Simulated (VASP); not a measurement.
# MgTi2: single point with PBE

Crystal: MgTi2.

```
Ti Mg
1.0
     5.14389    0.00000    0.00000
    -2.57194    4.45474    0.00000
     0.00000    0.00000    4.89179
Ti Mg
4 2
Direct
  0.00000 0.00000 0.00000
  0.31613 0.00000 0.50000
  0.00000 0.31613 0.50000
  0.68387 0.68387 0.50000
  0.33333 0.66667 0.00000
  0.66667 0.33333 0.00000
```

The cell comes from a database or a generator and needn't be the stable form of this composition.

```json
{
 "Program": "VASP 6.6.1",
 "Task": "single point",
 "Functional": "PBE",
 "Potentials or basis": "VASP PAW PBE potentials, release 64 (Ti, Mg)",
 "Cutoff": "500 eV",
 "k mesh": "6 × 6 × 6",
 "Occupations": "gaussian, width 0.02 eV",
 "Spin": "no spin polarisation",
 "Further INCAR settings": "ALGO = Fast; EDIFF = 1.00e-07; NBANDS = 19"
}
```

```yaml
Pressure: -0.9 GPa
Largest_force: 0.093 eV/Å
Band_gap_on_the_k_mesh: none (metal or under the smearing width)
```

Forces in eV/Å, atoms in the order of the input:
```
Ti   0.000  0.000  0.000
Ti  -0.093  0.000  0.000
Ti   0.046 -0.080  0.000
Ti   0.046  0.080  0.000
Mg   0.000  0.000  0.000
Mg   0.000  0.000  0.000
```

Stress tensor (GPa, compression positive):
```
-0.79  0.00  0.00
 0.00 -0.79  0.00
 0.00  0.00 -1.06
```

Levels at points of the mesh, in eV from the Fermi level:
```csv
k point,band 7,band 8,band 9,band 10,band 11,band 12,band 13,band 14
"(0.00, 0.00, 0.00)",-0.57,-0.57,-0.37,-0.33,-0.33,0.11,0.31,1.05
"(0.50, 0.00, 0.00)",-0.92,-0.57,-0.54,-0.45,-0.09,0.11,0.78,0.96
"(0.00, 0.00, 0.50)",-0.60,-0.31,-0.22,-0.20,0.01,0.37,0.37,0.56
"(0.50, 0.00, 0.50)",-0.28,-0.11,-0.04,-0.03,0.01,0.24,0.34,0.59
```

It took 2.3 min on 1 thread of AMD EPYC 7R43 64-Core Processor (Zen 3) (shared host), peak memory 0.21 GiB.
